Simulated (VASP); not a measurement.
Here is a VASP 6.6.1 calculation.

Contents of INCAR:

```
PREC = Accurate
ENCUT = 600
EDIFF = 1E-7
ISMEAR = 0
SIGMA = 0.1
LREAL = F
LASPH = T
NELM = 100
ALGO = Fast
ISIF = 3
LWAVE = F
LCHARG = F
GGA = PE
IVDW = 12
IBRION = 2
NSW = 70
EDIFFG = -0.02
```

File KPOINTS:

```
Automatic mesh
0
Gamma
  12 12 12
```

The input POSCAR:

```
YMg3
1.0
    0.0000000000      3.6497826600      3.6497826600
    3.6497826600      0.0000000000      3.6497826600
    3.6497826600      3.6497826600      0.0000000000
Y Mg
1 3
Direct
    0.0000000000      0.0000000000      0.0000000000
    0.2500000000      0.2500000000      0.2500000000
    0.5000000000      0.5000000000      0.5000000000
    0.7500000000      0.7500000000      0.7500000000
```

Potentials or basis: VASP PAW PBE potentials, release 64 (Y_sv, Mg).

Run with:

```console
$ cat potpaw_PBE.64/Y_sv/POTCAR potpaw_PBE.64/Mg/POTCAR > POTCAR
$ mpirun -np 1 vasp_std > vasp.out
```

(1) Predict the space group after relaxing (to 0.05 Å).

(2) Estimate the dispersion energy per atom.

(3) Predict the relaxed cell.

Answers

(1) Fm-3m (No. 225).

(2) -0.324 eV.

(3) a = 5.091 Å, b = 5.091 Å, c = 5.091 Å, α = 60.00°, β = 60.00°, γ = 60.00°.

Run time: the PBE+D3(BJ) cell relaxation behind this (4 atoms in its input) took 6 min on one MPI rank of Intel Xeon 6975P-C (Granite Rapids). The host was shared with other jobs, which can slow a run.
